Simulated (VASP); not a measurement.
# YTe (Fm-3m) in VASP: further runs, part 3 of 3

VASP 6.6.1.

## Step 5: Single point, PBEsol

This run uses another cell than the first one, of 29.78 Å³/atom, 1.060 times its volume.

Input file INCAR:

```
ALGO = Normal
EDIFF = 1E-7
ENCUT = 520
GGA = PS
ISIF = 2
ISMEAR = 0
LASPH = True
LCHARG = False
LREAL = False
LWAVE = False
NBANDS = 16
NELM = 80
PREC = Accurate
SIGMA = 0.1
```

Input file KPOINTS:

```
k-points
0
Gamma
  12 12 12
```

Input file POSCAR:

```
YTe
1.0
    0.0000000000      3.0996229802      3.0996229802
    3.0996229802      0.0000000000      3.0996229802
    3.0996229802      3.0996229802      0.0000000000
Y Te
1 1
Direct
    0.5000000000      0.5000000000      0.5000000000
    0.0000000000      0.0000000000      0.0000000000
```

Started as:

```
$ cat potpaw_PBE.64/Y_sv/POTCAR potpaw_PBE.64/Te/POTCAR > POTCAR
$ mpirun -np 1 vasp_std > vasp.out
```

Run time: 42 s. Hardware: 1 thread of Intel Xeon 6975P-C (Granite Rapids), shared host; peak memory 0.27 GiB.

Results (log left out):

- Free energy: -13.0586 eV
- Pressure: -3.5 GPa
- Band gap on the k mesh: none (metal or under the smearing width)

Levels at points of the mesh, in eV from the Fermi level:
```tsv
k point	band 6	band 7	band 8	band 9	band 10	band 11	band 12	band 13
(0.00, 0.00, 0.00)	-2.26	-2.26	-2.26	-0.26	-0.26	-0.26	0.30	0.30
(0.50, 0.00, 0.00)	-6.20	-4.07	-4.07	1.45	1.66	1.66	1.77	4.36
(0.50, 0.50, 0.00)	-5.07	-3.35	-3.35	-1.82	1.16	1.22	2.38	2.38
```

Caveat: the PAW data sets were made with another functional, which shifts forces and pressure a little. Spin-orbit coupling is left out, which matters for the levels of Te.

## Step 6: Single point, PBEsol

This run uses another cell than the first one, of 30.90 Å³/atom, 1.100 times its volume.

Input file INCAR:

```
SYSTEM = YTe
  PREC = Accurate
  ENCUT = 520
  EDIFF = 1E-6
  ISMEAR = 0
  SIGMA = 0.1
  LREAL = .False.
  LASPH = .True.
  NELM = 80
  ALGO = Normal
  ISIF = 2
  LWAVE = .False.
  LCHARG = .True.
  GGA = PS
  LELF = .True.
  LVHAR = .True.
  NBANDS = 16
```

Input file KPOINTS:

```
regular mesh
0
Gamma
  12 12 12
  0 0 0
```

Input file POSCAR:

```
YTe
1.0
    0.0000000000      3.1381315510      3.1381315510
    3.1381315510      0.0000000000      3.1381315510
    3.1381315510      3.1381315510      0.0000000000
Y Te
1 1
Direct
    0.5000000000      0.5000000000      0.5000000000
    0.0000000000      0.0000000000      0.0000000000
```

Potentials or basis: VASP PAW PBE potentials, release 64 (Y_sv, Te).

Started as:

```
$ cat potpaw_PBE.64/Y_sv/POTCAR potpaw_PBE.64/Te/POTCAR > POTCAR
$ mpirun -np 1 vasp_std > vasp.out
```

OUTCAR:

```text
SYSTEM = YTe
   PREC = Accurate
   ENCUT = 520
   EDIFF = 1E-6
   ISMEAR = 0
   LREAL = .False.
   LASPH = .True.
   NELM = 80
   ISIF = 2
   GGA = PS

 ion  position               nearest neighbor table
   1  0.500  0.500  0.500-   2 3.14   2 3.14   2 3.14   2 3.14   2 3.14   2 3.14
   2  0.000  0.000  0.000-   1 3.14   1 3.14   1 3.14   1 3.14   1 3.14   1 3.14

  LATTYP: Found a face centered cubic cell.
 ALAT       =     6.2762631020

  Lattice vectors:

 A1 = (   0.0000000000,   3.1381315510,   3.1381315510)
 A2 = (   3.1381315510,   0.0000000000,   3.1381315510)
 A3 = (   3.1381315510,   3.1381315510,   0.0000000000)

Analysis of symmetry for initial positions (statically):
=====================================================================
 Subroutine PRICEL returns:
 Original cell was already a primitive cell.

 Routine SETGRP: Setting up the symmetry group for a
 face centered cubic supercell.

 Subroutine GETGRP returns: Found 48 space group operations
 (whereof 48 operations were pure point group operations)
 out of a pool of 48 trial point group operations.

The static configuration has the point symmetry O_h .

Analysis of symmetry for dynamics (positions and initial velocities):
=====================================================================
 Subroutine PRICEL returns:
 Original cell was already a primitive cell.

 Routine SETGRP: Setting up the symmetry group for a
 face centered cubic supercell.

 Subroutine GETGRP returns: Found 48 space group operations
 (whereof 48 operations were pure point group operations)
 out of a pool of 48 trial point group operations.

The dynamic configuration has the point symmetry O_h .

 Subroutine INISYM returns: Found 48 space group operations
 (whereof 48 operations are pure point group operations),
 and found     1 'primitive' translations

----------------------------------------------------------------------------------------

                                     Primitive cell

  volume of cell :      61.8078

  direct lattice vectors                    reciprocal lattice vectors
[... 111 lines left out ...]
   LORBIT       =      0    0 simple, 1 ext, 2 COOP (PROOUT), +10 PAW based schemes
   GGA     = PS    functional components
   LHFCALC =     F    Hartree Fock is set to
   AEXX    =    0.0000 exact exchange contribution
   IVDW    =     0    specifies the selected vdW correction
   LEPSILON=     F    determine dielectric tensor
   LRPA    =     F    only Hartree local field effects (RPA)
 non-spin polarized calculation
 Gauss-broadening in eV      SIGMA  =   0.10
  energy-cutoff  :      520.00
  volume of cell :       61.81
 maximum number of plane-waves:      1687
 NGX is ok and might be reduce to    36
   NGX = 17   NGY = 17   NGZ = 17

 number of electron      17.0000001 magnetization

 Free energy of the ion-electron system (eV)
  ---------------------------------------------------
  ext. energy  EPLUGINS =         0.00000000
  ---------------------------------------------------
  free energy    TOTEN  =       -12.99654396 eV

  energy without entropy =      -12.99256725  energy(sigma->0) =      -12.99455560

 E-fermi :   6.1757     XC(G=0):  -9.6645

 val. band max:        6.1525807477   @ k =   0.1667   0.0000   0.0000
 cond. band min:       6.1918535271   @ k =  -0.0833   0.0833   0.0000
 fundamental gap:      0.0392727794
 Fermi energy:         6.1757258145

 k-point     1 :       0.0000    0.0000    0.0000
  band No.  band energies     occupation
      1     -37.7979      2.00000
      2     -17.7852      2.00000
      3     -17.7852      2.00000
      4     -17.7852      2.00000
      5      -6.8026      2.00000
      6       3.8852      2.00000
[... 433 lines left out ...]
      3     -17.8063      2.00000
      4     -17.7935      2.00000
      5      -5.9115      2.00000
      6       0.4232      2.00000
[... 8 lines left out ...]
     15      11.6777      0.00000
     16      12.0132      0.00000

 [... further k-points ...]

------------------------ aborting loop because EDIFF is reached ----------------------------------------

  FORCE on cell =-STRESS in cart. coord.  units (eV):
  Direction    XX          YY          ZZ          XY          YZ          ZX
  --------------------------------------------------------------------------------------
  -------------------------------------------------------------------------------------
  Total       -2.0446550     -2.0446550     -2.0446550      0.0000000      0.0000000      0.0000000
  in kB      -53.0013806    -53.0013806    -53.0013806      0.0000000      0.0000000      0.0000000
  external PRESSURE =     -53.0013806 kB  Pullay stress =       0.0000000 kB

 VOLUME and BASIS-vectors are now :
 -----------------------------------------------------------------------------
  energy-cutoff  :      520.00
  volume of cell :       61.81
      direct lattice vectors                 reciprocal lattice vectors
     0.000000000  3.138131551  3.138131551    -0.159330478  0.159330478  0.159330478
     3.138131551  0.000000000  3.138131551     0.159330478 -0.159330478  0.159330478
     3.138131551  3.138131551  0.000000000     0.159330478  0.159330478 -0.159330478

 POSITION                                       TOTAL-FORCE (eV/Angst)
 -----------------------------------------------------------------------------------
      3.13813      3.13813      3.13813        -0.000000      0.000000      0.000000
      0.00000      0.00000      0.00000         0.000000     -0.000000     -0.000000
 -----------------------------------------------------------------------------------
    total drift:                                0.000000      0.000000      0.000000

  FREE ENERGIE OF THE ION-ELECTRON SYSTEM (eV)
  ---------------------------------------------------
  free  energy   TOTEN  =       -12.9965439575 eV

  energy  without entropy=      -12.9925672469  energy(sigma->0) =      -12.99455560
```

OSZICAR:

```text
N       E                     dE             d eps       ncg     rms          rms(c)
DAV:   1     0.564811426547E+02    0.56481E+02   -0.72197E+03  2304   0.899E+02
DAV:   2    -0.972368769205E+01   -0.66205E+02   -0.62905E+02  3144   0.201E+02
DAV:   3    -0.134939807552E+02   -0.37703E+01   -0.37422E+01  3816   0.333E+01
DAV:   4    -0.135804672123E+02   -0.86486E-01   -0.86466E-01  2872   0.477E+00
DAV:   5    -0.135818763425E+02   -0.14091E-02   -0.14089E-02  3336   0.563E-01    0.193E+01
DAV:   6    -0.130717946265E+02    0.51008E+00   -0.67416E-01  2624   0.439E+00    0.142E+01
DAV:   7    -0.130123837545E+02    0.59411E-01   -0.45885E-01  3104   0.362E+00    0.370E+00
DAV:   8    -0.129976043764E+02    0.14779E-01   -0.10778E-01  2496   0.188E+00    0.329E-01
DAV:   9    -0.129966989776E+02    0.90540E-03   -0.52337E-03  2856   0.464E-01    0.224E-01
DAV:  10    -0.129965492359E+02    0.14974E-03   -0.56616E-04  2872   0.131E-01    0.171E-01
DAV:  11    -0.129965450535E+02    0.41823E-05   -0.78946E-05  2784   0.661E-02    0.605E-02
DAV:  12    -0.129965439892E+02    0.10644E-05   -0.12770E-05  2976   0.239E-02    0.378E-02
DAV:  13    -0.129965439575E+02    0.31618E-07   -0.34149E-06  3280   0.109E-02
   1 F= -.12996544E+02 E0= -.12994556E+02  d E =-.397671E-02
```

stdout:

```text
POSCAR found type information on POSCAR Y Te
 POSCAR found :  2 types and       2 ions
 scaLAPACK will be used
 -----------------------------------------------------------------------------
|                                                                             |
|                                                                             |
|     You enforced a specific xc type in the INCAR file but a different       |
|     I HOPE YOU KNOW WHAT YOU ARE DOING!                                     |
|                                                                             |
 -----------------------------------------------------------------------------

 LDA part: xc-table for (Slater+PW92), standard interpolation
 POSCAR, INCAR and KPOINTS ok, starting setup
 FFT: planning ... GRIDC
 FFT: planning ... GRID_SOFT
 FFT: planning ... GRID
 WAVECAR not read
 entering main loop
```

Run time: 35 s. Hardware: 1 thread of Intel Xeon 6975P-C (Granite Rapids), shared host; peak memory 0.27 GiB.

Results:

```
Free energy            : -12.9965 eV
Pressure               : -5.3 GPa
Band gap on the k mesh : none (metal or under the smearing width)
```

Caveat: the PAW data sets were made with another functional, which shifts forces and pressure a little.

## Step 7: Relaxation of cell and atoms, PBEsol

Input file INCAR:

```
SYSTEM = YTe
  ALGO = Normal
  EDIFF = 1E-6
  EDIFFG = -0.005
  ENCUT = 600
  GGA = PS
  IBRION = 2
  ISIF = 3
  ISMEAR = 0
  LASPH = .True.
  LCHARG = .False.
  LREAL = .False.
  LWAVE = .False.
  NELM = 60
  NSW = 100
  PREC = Accurate
  SIGMA = 0.1
```

Input file KPOINTS:

```
k-points
0
Gamma
  12 12 12
  0 0 0
```

Input file POSCAR:

```
YTe
1.0
    0.0000000000      3.0400000000      3.0400000000
    3.0400000000      0.0000000000      3.0400000000
    3.0400000000      3.0400000000      0.0000000000
Y Te
1 1
Direct
    0.5000000000      0.5000000000      0.5000000000
    0.0000000000      0.0000000000      0.0000000000
```

Started as:

```
$ cat potpaw_PBE.64/Y_sv/POTCAR potpaw_PBE.64/Te/POTCAR > POTCAR
$ mpirun -np 1 vasp_std > vasp.out
```

Wall time 1.8 min (1 thread of Intel Xeon Platinum 8488C (Sapphire Rapids), shared host); peak memory 0.28 GiB.

Results (log left out):

| Property | Result |
| --- | --- |
| Free energy | -13.0972 eV |
| Relaxed volume | 28.11 Å³/atom |
| Relaxed cell | a = 4.300 Å, b = 4.300 Å, c = 4.300 Å, α = 60.00°, β = 60.00°, γ = 60.00° |
| Space group after relaxing (to 0.05 Å) | Fm-3m (No. 225) |
| Energy gained by relaxing | 0.0 meV/atom |
| Ionic steps | 3 |
| Pressure after relaxing | 0.0 GPa |
| Band gap on the k mesh | none (metal or under the smearing width) |

Final structure:
```
Y Te
1.0
     0.00000    3.04052    3.04052
     3.04052    0.00000    3.04052
     3.04052    3.04052    0.00000
Y Te
1 1
Direct
  0.50000 0.50000 0.50000
  0.00000 0.00000 0.00000
```

Levels at points of the mesh, in eV from the Fermi level:
| k point | band 6 | band 7 | band 8 | band 9 | band 10 | band 11 | band 12 |
| --- | --- | --- | --- | --- | --- | --- | --- |
| (0.00, 0.00, 0.00) | -2.19 | -2.19 | -2.19 | -0.30 | -0.30 | -0.30 | 0.33 |
| (0.50, 0.00, 0.00) | -6.40 | -4.18 | -4.18 | 1.55 | 1.78 | 1.78 | 1.93 |
| (0.50, 0.50, 0.00) | -5.16 | -3.34 | -3.34 | -1.98 | 1.26 | 1.47 | 2.57 |

Caveat: the PAW data sets were made with another functional, which shifts forces and pressure a little.

## Step 8: Overview

| task | cell | cutoff (eV) | gap on the mesh (eV) | pressure (GPa) |
| --- | --- | --- | --- | --- |
| single point | Fm-3m, 28.09 Å³/atom | 520 | none | 0.0 |
| single point | the database's cell and atoms | 520 | none | 0.1 |
| single point | Fm-3m, 28.94 Å³/atom | 520 | none | -1.8 |
| single point | Fm-3m, 29.78 Å³/atom | 520 | none | -3.5 |
| single point | Fm-3m, 30.9 Å³/atom | 520 | none | -5.3 |
| relaxation of cell and atoms | relaxed | 600 | none | 0.0 |

Alike in all rows: level PBEsol; potentials or basis VASP PAW PBE potentials, release 64 (Y_sv, Te); no spin polarisation; k mesh 12 × 12 × 12; smearing gaussian 0.1 eV.

Every run on the cell as given and a fine mesh finds a metal.

Caveats: the PAW data sets were made with another functional, which shifts forces and pressure a little.

Absolute energies hang on the potentials; compare differences alone.
